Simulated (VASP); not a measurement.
# CaZn (P-6m2) in VASP: further runs

Runs on CaZn. Level: r2SCAN. Tasks: single point.

Program: VASP 6.6.1. These are calculated values, not measurements. Logs are shortened: lines on timing, memory, paths and dates and some standing lists are left out, and cuts for length are marked.

### Step 1. The cell of the first run

It takes space group P-6m2 (No. 187, hexagonal). Conventional cell: a = 4.114 Å, b = 4.114 Å, c = 4.114 Å, α = 90.00°, β = 90.00°, γ = 120.00°. Ca (site symmetry -6m2) has 6 Zn at 3.14 Å and 8 Ca at 4.11 Å within 4.2 Å. Within 4.2 Å of Zn (site symmetry -6m2) lie 6 Ca at 3.14 Å and 8 Zn at 4.11 Å.

### Step 2. Single point, r2SCAN (strain +0.050 along x and y, -0.050 along z)

The input, POSCAR:

```
CaZn
1.0
    4.1140787216      0.0000000000      0.0000000000
   -2.0570393608      3.5628966860      0.0000000000
    0.0000000000      0.0000000000      4.1140966000
Ca Zn
1 1
Direct
    0.0000000000      0.0000000000      0.0000000000
    0.6666666667      0.3333333333      0.5000000000
```

The input, INCAR.step1:

```
SYSTEM = CaZn
PREC = Accurate
ENCUT = 520
ISMEAR = 0
SIGMA = 0.15
LREAL = .FALSE.
LASPH = .TRUE.
NELM = 80
NBANDS = 18
GGA = PE
ALGO = Normal
EDIFF = 1E-4
LWAVE = .TRUE.
LCHARG = .FALSE.
```

The input, INCAR.step2:

```
SYSTEM = CaZn
PREC = Accurate
ENCUT = 520
EDIFF = 1E-6
ISMEAR = 0
SIGMA = 0.15
LREAL = .FALSE.
LASPH = .TRUE.
NELM = 80
ALGO = Normal
ISIF = 2
LWAVE = .FALSE.
LCHARG = .FALSE.
METAGGA = R2SCAN
LMIXTAU = .TRUE.
NBANDS = 18
ISTART = 1
```

The input, KPOINTS:

```
regular mesh
0
G
  15 15 12
  0 0 0
```

Potentials or basis: VASP PAW PBE potentials, release 64 (Ca_sv, Zn).

Launch:

```bash
> cat potpaw_PBE.64/Ca_sv/POTCAR potpaw_PBE.64/Zn/POTCAR > POTCAR
> cp INCAR.step1 INCAR
> mpirun -np 1 vasp_std > vasp.out
> cp INCAR.step2 INCAR
> mpirun -np 1 vasp_std > vasp.out
```

OUTCAR:

```text
SYSTEM = CaZn
   PREC = Accurate
   ENCUT = 520
   EDIFF = 1E-6
   ISMEAR = 0
   LREAL = .FALSE.
   LASPH = .TRUE.
   NELM = 80
   ISIF = 2
   METAGGA = R2SCAN
   ISTART = 1

 ion  position               nearest neighbor table
   1  0.000  0.000  0.000-
   2  0.667  0.333  0.500-

  LATTYP: Found a hexagonal cell.
 ALAT       =     4.1140787216
 C/A-ratio  =     1.0000043457

  Lattice vectors:

 A1 = (   4.1140787216,   0.0000000000,   0.0000000000)
 A2 = (  -2.0570393608,   3.5628966860,   0.0000000000)
 A3 = (   0.0000000000,   0.0000000000,   4.1140966000)

Analysis of symmetry for initial positions (statically):
=====================================================================
 Subroutine PRICEL returns:
 Original cell was already a primitive cell.

 Routine SETGRP: Setting up the symmetry group for a
 hexagonal supercell.

 Subroutine GETGRP returns: Found 12 space group operations
 (whereof 12 operations were pure point group operations)
 out of a pool of 24 trial point group operations.

The static configuration has the point symmetry D_3h.

Analysis of symmetry for dynamics (positions and initial velocities):
=====================================================================
 Subroutine PRICEL returns:
 Original cell was already a primitive cell.

 Routine SETGRP: Setting up the symmetry group for a
 hexagonal supercell.

 Subroutine GETGRP returns: Found 12 space group operations
 (whereof 12 operations were pure point group operations)
 out of a pool of 24 trial point group operations.

The dynamic configuration has the point symmetry D_3h.

 Subroutine INISYM returns: Found 12 space group operations
 (whereof 12 operations are pure point group operations),
 and found     1 'primitive' translations

----------------------------------------------------------------------------------------

                                     Primitive cell

  volume of cell :      60.3046

  direct lattice vectors                    reciprocal lattice vectors
     4.114078722  0.000000000  0.000000000     0.243067784  0.140335251  0.000000000
    -2.057039361  3.562896686  0.000000000     0.000000000  0.280670502  0.000000000
     0.000000000  0.000000000  4.114096600     0.000000000  0.000000000  0.243066728

  length of vectors
     4.114078722  4.114078722  4.114096600     0.280670502  0.280670502  0.243066728

  position of ions in fractional coordinates (direct lattice)
     0.000000000  0.000000000  0.000000000
     0.666666667  0.333333333  0.500000000

  ion indices of the primitive-cell ions
   primitive index   ion index
                 1           1
                 2           2

----------------------------------------------------------------------------------------

 KPOINTS: regular mesh

Automatic generation of k-mesh.
 Grid dimensions read from file:
 generate k-points for:   15   15   12

 Generating k-lattice:

  Cartesian coordinates                     Fractional coordinates (reciprocal lattice)
     0.016204519  0.009355683  0.000000000     0.066666667  0.000000000  0.000000000
     0.000000000  0.018711367  0.000000000     0.000000000  0.066666667  0.000000000
     0.000000000  0.000000000  0.020255561     0.000000000  0.000000000  0.083333333

  Length of vectors
     0.018711367  0.018711367  0.020255561

  Shift w.r.t. Gamma in fractional coordinates (k-lattice)
     0.000000000  0.000000000  0.000000000

 Subroutine IBZKPT returns following result:
 ===========================================

 Found    189 irreducible k-points:

 Following reciprocal coordinates:
            Coordinates               Weight
  0.000000  0.000000  0.000000      1.000000
  0.066667  0.000000  0.000000      6.000000
  0.133333  0.000000  0.000000      6.000000
  0.200000  0.000000  0.000000      6.000000
  0.266667  0.000000  0.000000      6.000000
  0.333333  0.000000  0.000000      6.000000
[... 16 lines left out ...]
  0.333333  0.200000  0.000000     12.000000
  0.400000  0.200000  0.000000      6.000000
 [... further k-points ...]
   k-points           NKPTS =    189   k-points in BZ     NKDIM =    189   number of bands    NBANDS=     18
   number of dos      NEDOS =    301   number of ions     NIONS =      2
   total plane-waves  NPLWV =  32768
   dimension x,y,z NGX =    32 NGY =   32 NGZ =   32
   dimension x,y,z NGXF=    64 NGYF=   64 NGZF=   64
   ions per type =               1   1
   NGX,Y,Z   is equivalent  to a cutoff of  12.93, 12.93, 12.93 a.u.
   NGXF,Y,Z  is equivalent  to a cutoff of  25.86, 25.86, 25.86 a.u.
 SYSTEM =  CaZn
   PREC   = accura    normal or accurate (medium, high low for compatibility)
   ISTART =      1    job   : 0-new  1-cont  2-samecut
   ICHARG =      0    charge: 1-file 2-atom 10-const
   ISPIN  =      1    spin polarized calculation?
   LNONCOLLINEAR =      F non collinear calculations
   LSORBIT =      F    spin-orbit coupling
   LASPH  =      T    aspherical Exc in radial PAW
   ENCUT  =  520.0 eV  38.22 Ry    6.18 a.u.   7.65  7.65  7.65*2*pi/ulx,y,z
   NELM   =     80;   NELMIN=  2; NELMDL=  0     # of ELM steps
   EDIFF  = 0.1E-05   stopping-criterion for ELM
   LREAL  =      F    real-space projection
   EDIFFG = 0.1E-04   stopping-criterion for IOM
   NSW    =      0    number of steps for IOM
   IBRION =     -1    ionic relax: 0-MD 1-quasi-New 2-CG
   NFREE  =      0    steps in history (QN), initial steepest desc. (CG)
   ISIF   =      2    stress and relaxation
   ISYM   =      2    0-nonsym 1-usesym 2-fastsym
   POTIM  = 0.5000    time-step for ionic-motion
   TEBEG  =    0.0;   TEEND  =   0.0 temperature during run
   PSTRESS=    0.0 pullay stress
   NELECT =      22.0000    total number of electrons
   NUPDOWN=      -1.0000    fix difference up-down
   EMIN   =  10.00;   EMAX   =-10.00  energy-range for DOS
   EFERMI =   0.00;   METHOD = LEGACY
   ISMEAR =     0;   SIGMA  =   0.15  broadening in eV -4-tet -1-fermi 0-gaus
   EFERMI_NEDOS =   21; number of points for ismear=-14 and -15
   IALGO  =     38    algorithm
   IMIX   =      4    mixing-type and parameters
     AMIX     =   0.40;   BMIX     =  1.00
     AMIX_MAG =   1.60;   BMIX_MAG =  1.00
  volume/ion in A,a.u.               =      30.15       203.48
  Fermi-wavevector in a.u.,A,eV,Ry     =   1.169766  2.210537 18.617563  1.368352
  Thomas-Fermi vector in A             =   2.306234
   LORBIT       =      0    0 simple, 1 ext, 2 COOP (PROOUT), +10 PAW based schemes
   METAGGA = R2SCAN    functional components
   LHFCALC =     F    Hartree Fock is set to
   AEXX    =    0.0000 exact exchange contribution
   IVDW    =     0    specifies the selected vdW correction
   LEPSILON=     F    determine dielectric tensor
   LRPA    =     F    only Hartree local field effects (RPA)
 non-spin polarized calculation
 Gauss-broadening in eV      SIGMA  =   0.15
  energy-cutoff  :      520.00
  volume of cell :       60.30
 maximum number of plane-waves:      1677
 NGX is ok and might be reduce to    32
   NGX = 15   NGY = 15   NGZ = 15

 number of electron      21.9999991 magnetization

 Free energy of the ion-electron system (eV)
  ---------------------------------------------------
  ext. energy  EPLUGINS =         0.00000000
  ---------------------------------------------------
  free energy    TOTEN  =       -15.93768762 eV

  energy without entropy =      -15.92406330  energy(sigma->0) =      -15.93087546

 E-fermi :   1.6519     XC(G=0):  -9.1651

 val. band max:        1.6451445993   @ k =   0.2000   0.2000   0.2500
 cond. band min:       1.6755672950   @ k =   0.3333   0.0667   0.3333
 fundamental gap:      0.0304226957
 Fermi energy:         1.6518519223

 k-point     1 :       0.0000    0.0000    0.0000
  band No.  band energies     occupation
      1     -41.7178      2.00000
      2     -21.8262      2.00000
      3     -21.8056      2.00000
      4     -21.8056      2.00000
      5      -5.7622      2.00000
      6      -5.7058      2.00000
[... 10 lines left out ...]
     17       8.3664      0.00000
     18       8.5064      0.00000

 k-point     2 :       0.0667    0.0000    0.0000
  band No.  band energies     occupation
      1     -41.7176      2.00000
      2     -21.8259      2.00000
      3     -21.8087      2.00000
      4     -21.8063      2.00000
      5      -5.7606      2.00000
      6      -5.7071      2.00000
[... 10 lines left out ...]
     17       7.9109      0.00000
     18       8.3287      0.00000

 k-point     3 :       0.1333    0.0000    0.0000
  band No.  band energies     occupation
      1     -41.7170      2.00000
      2     -21.8248      2.00000
      3     -21.8174      2.00000
      4     -21.8083      2.00000
      5      -5.7563      2.00000
      6      -5.7107      2.00000
[... 10 lines left out ...]
     17       7.2865      0.00000
     18       7.9285      0.00000

 k-point     4 :       0.2000    0.0000    0.0000
  band No.  band energies     occupation
      1     -41.7161      2.00000
      2     -21.8302      2.00000
      3     -21.8233      2.00000
      4     -21.8113      2.00000
      5      -5.7515      2.00000
      6      -5.7153      2.00000
[... 10 lines left out ...]
     17       6.9881      0.00000
     18       7.4789      0.00000

 k-point     5 :       0.2667    0.0000    0.0000
  band No.  band energies     occupation
      1     -41.7151      2.00000
      2     -21.8449      2.00000
      3     -21.8216      2.00000
      4     -21.8148      2.00000
      5      -5.7494      2.00000
      6      -5.7179      2.00000
[... 10 lines left out ...]
     17       7.0631      0.00000
     18       7.5106      0.00000

 k-point     6 :       0.3333    0.0000    0.0000
  band No.  band energies     occupation
      1     -41.7142      2.00000
      2     -21.8589      2.00000
      3     -21.8199      2.00000
      4     -21.8181      2.00000
      5      -5.7521      2.00000
      6      -5.7164      2.00000
[... 10 lines left out ...]
     17       6.7171      0.00000
     18       8.0035      0.00000

 k-point     7 :       0.4000    0.0000    0.0000
  band No.  band energies     occupation
      1     -41.7134      2.00000
      2     -21.8697      2.00000
      3     -21.8207      2.00000
      4     -21.8186      2.00000
      5      -5.7565      2.00000
      6      -5.7131      2.00000
[... 10 lines left out ...]
     17       6.4635      0.00000
     18       8.4018      0.00000

 k-point     8 :       0.4667    0.0000    0.0000
  band No.  band energies     occupation
      1     -41.7130      2.00000
      2     -21.8757      2.00000
      3     -21.8221      2.00000
      4     -21.8179      2.00000
      5      -5.7595      2.00000
      6      -5.7108      2.00000
[... 10 lines left out ...]
     17       6.5230      0.00000
     18       8.6643      0.00000
[... 229 lines left out ...]
     17       6.4857      0.00000
     18       8.7517      0.00000

 k-point    20 :       0.4000    0.1333    0.0000
  band No.  band energies     occupation
      1     -41.7128      2.00000
      2     -21.8720      2.00000
      3     -21.8293      2.00000
      4     -21.8176      2.00000
      5      -5.7474      2.00000
      6      -5.7127      2.00000
[... 10 lines left out ...]
     17       6.4568      0.00000
     18       9.0157      0.00000

 k-point    21 :       0.2000    0.2000    0.0000
  band No.  band energies     occupation
      1     -41.7139      2.00000
      2     -21.8559      2.00000
      3     -21.8253      2.00000
      4     -21.8195      2.00000
      5      -5.7362      2.00000
      6      -5.7207      2.00000
[... 10 lines left out ...]
     17       6.5874      0.00000
     18       8.3242      0.00000

 k-point    22 :       0.2667    0.2000    0.0000
  band No.  band energies     occupation
      1     -41.7132      2.00000
      2     -21.8625      2.00000
      3     -21.8313      2.00000
      4     -21.8183      2.00000
      5      -5.7337      2.00000
      6      -5.7178      2.00000
[... 10 lines left out ...]
     17       6.4842      0.00000
     18       8.8419      0.00000

 k-point    23 :       0.3333    0.2000    0.0000
  band No.  band energies     occupation
      1     -41.7127      2.00000
      2     -21.8667      2.00000
      3     -21.8358      2.00000
      4     -21.8175      2.00000
      5      -5.7346      2.00000
      6      -5.7154      2.00000
[... 10 lines left out ...]
     17       6.3795      0.00000
     18       9.2466      0.00000

 k-point    24 :       0.4000    0.2000    0.0000
  band No.  band energies     occupation
      1     -41.7126      2.00000
      2     -21.8681      2.00000
      3     -21.8374      2.00000
      4     -21.8172      2.00000
      5      -5.7353      2.00000
      6      -5.7166      2.00000
[... 10 lines left out ...]
     17       6.3093      0.00000
     18       9.4069      0.00000

 [... further k-points ...]

------------------------ aborting loop because EDIFF is reached ----------------------------------------

  FORCE on cell =-STRESS in cart. coord.  units (eV):
  Direction    XX          YY          ZZ          XY          YZ          ZX
  --------------------------------------------------------------------------------------
  -------------------------------------------------------------------------------------
  Total       -0.6459498     -0.6459498     -0.5546451      0.0000000      0.0000000      0.0000000
  in kB      -17.1616492    -17.1616492    -14.7358577      0.0000000      0.0000000      0.0000000
  external PRESSURE =     -16.3530521 kB  Pullay stress =       0.0000000 kB

 VOLUME and BASIS-vectors are now :
 -----------------------------------------------------------------------------
  energy-cutoff  :      520.00
  volume of cell :       60.30
      direct lattice vectors                 reciprocal lattice vectors
     4.114078722  0.000000000  0.000000000     0.243067784  0.140335251  0.000000000
    -2.057039361  3.562896686  0.000000000     0.000000000  0.280670502  0.000000000
     0.000000000  0.000000000  4.114096600     0.000000000  0.000000000  0.243066728

 POSITION                                       TOTAL-FORCE (eV/Angst)
 -----------------------------------------------------------------------------------
      0.00000      0.00000      0.00000         0.000000      0.000000      0.000000
      2.05704      1.18763      2.05705        -0.000000      0.000000      0.000000
 -----------------------------------------------------------------------------------
    total drift:                                0.000001     -0.000000      0.000000

  FREE ENERGIE OF THE ION-ELECTRON SYSTEM (eV)
  ---------------------------------------------------
  free  energy   TOTEN  =       -15.9376876221 eV

  energy  without entropy=      -15.9240632970  energy(sigma->0) =      -15.93087546
```

Wall time 8.2 min (1 thread of Intel Xeon Platinum 8375C at 2.90GHz (Ice Lake), shared host); peak memory 0.35 GiB.

Results:

```yaml
Free_energy: -15.9377 eV
Pressure: -1.6 GPa
Band_gap_on_the_k_mesh: zero (bands 11 and 12 overlap by 2.25 eV)
```

Stress tensor (GPa, compression positive):
```
-1.72  0.00  0.00
 0.00 -1.72  0.00
 0.00  0.00 -1.47
```

Levels at points of the mesh, in eV from the Fermi level:
```tsv
k point	band 9	band 10	band 11	band 12	band 13	band 14
(0.00, 0.00, 0.00)	-7.34	-6.24	1.47	2.18	2.18	3.08
(0.00, 0.00, 0.50)	-7.34	-4.55	-2.57	3.01	3.01	3.14
```

Caveat: the cell differs from its parent crystal (strain +0.050 along x and y, -0.050 along z); the PAW data sets were made with another functional, which shifts forces and pressure a little.

### Step 3. Single point, r2SCAN (strain +0.000 along x and y, +0.050 along z)

The input, POSCAR:

```
CaZn
1.0
    3.9181702110      0.0000000000      0.0000000000
   -1.9590851055      3.3932349391      0.0000000000
    0.0000000000      0.0000000000      4.5471594000
Ca Zn
1 1
Direct
    0.0000000000      0.0000000000      0.0000000000
    0.6666666667      0.3333333333      0.5000000000
```

The input, INCAR.step1:

```
ALGO     = Normal         # electronic algorithm
EDIFF    = 1E-4           # SCF threshold, eV
ENCUT    = 520            # plane-wave cutoff, eV
GGA      = PE             # functional
ISMEAR   = 0              # smearing method
LASPH    = True           # aspherical terms in the spheres
LCHARG   = False          # write CHGCAR
LREAL    = False          # projectors in reciprocal space
LWAVE    = True           # write WAVECAR
NBANDS   = 18             # bands
NELM     = 80             # most SCF steps
PREC     = Accurate       # precision mode
SIGMA    = 0.15           # smearing width, eV
```

The input, INCAR.step2:

```
ALGO     = Normal         # electronic algorithm
EDIFF    = 1E-7           # SCF threshold, eV
ENCUT    = 520            # plane-wave cutoff, eV
ISIF     = 2              # what is computed and relaxed
ISMEAR   = 0              # smearing method
ISTART   = 1            
LASPH    = True           # aspherical terms in the spheres
LCHARG   = False          # write CHGCAR
LMIXTAU  = True         
LREAL    = False          # projectors in reciprocal space
LWAVE    = False          # write WAVECAR
METAGGA  = R2SCAN         # meta-GGA
NBANDS   = 18             # bands
NELM     = 80             # most SCF steps
PREC     = Accurate       # precision mode
SIGMA    = 0.15           # smearing width, eV
```

The input, KPOINTS:

```
k-points
0
Gamma
  15 15 12
```

Potentials or basis: VASP PAW PBE potentials, release 64 (Ca_sv, Zn).

Launch:

```bash
> cat potpaw_PBE.64/Ca_sv/POTCAR potpaw_PBE.64/Zn/POTCAR > POTCAR
> cp INCAR.step1 INCAR
> mpirun -np 1 vasp_std > vasp.out
> cp INCAR.step2 INCAR
> mpirun -np 1 vasp_std > vasp.out
```

It took 13 min on 1 thread of Intel Xeon Platinum 8375C at 2.90GHz (Ice Lake), shared host; peak memory 0.34 GiB.

It converged, with:

```
Free energy            : -15.8975 eV
Pressure               : -2.0 GPa
Band gap on the k mesh : zero (bands 11 and 12 overlap by 1.79 eV)
```

Stress tensor (GPa, compression positive):
```
-1.34  0.00  0.00
 0.00 -1.34  0.00
 0.00  0.00 -3.41
```

Levels at points of the mesh, in eV from the Fermi level:
| k point | band 8 | band 9 | band 10 | band 11 | band 12 | band 13 | band 14 | band 15 |
| --- | --- | --- | --- | --- | --- | --- | --- | --- |
| (0.00, 0.00, 0.00) | -7.24 | -7.24 | -6.22 | 0.89 | 1.60 | 2.63 | 2.63 | 4.25 |
| (0.00, 0.00, 0.50) | -7.25 | -7.25 | -4.94 | -2.93 | 3.12 | 3.12 | 3.57 | 3.57 |

Caveat: the cell differs from its parent crystal (strain +0.000 along x and y, +0.050 along z); the PAW data sets were made with another functional, which shifts forces and pressure a little.

[end of part 1 of 2]

The gap in the log of VASP goes by the Fermi energy; the results here count the filled bands.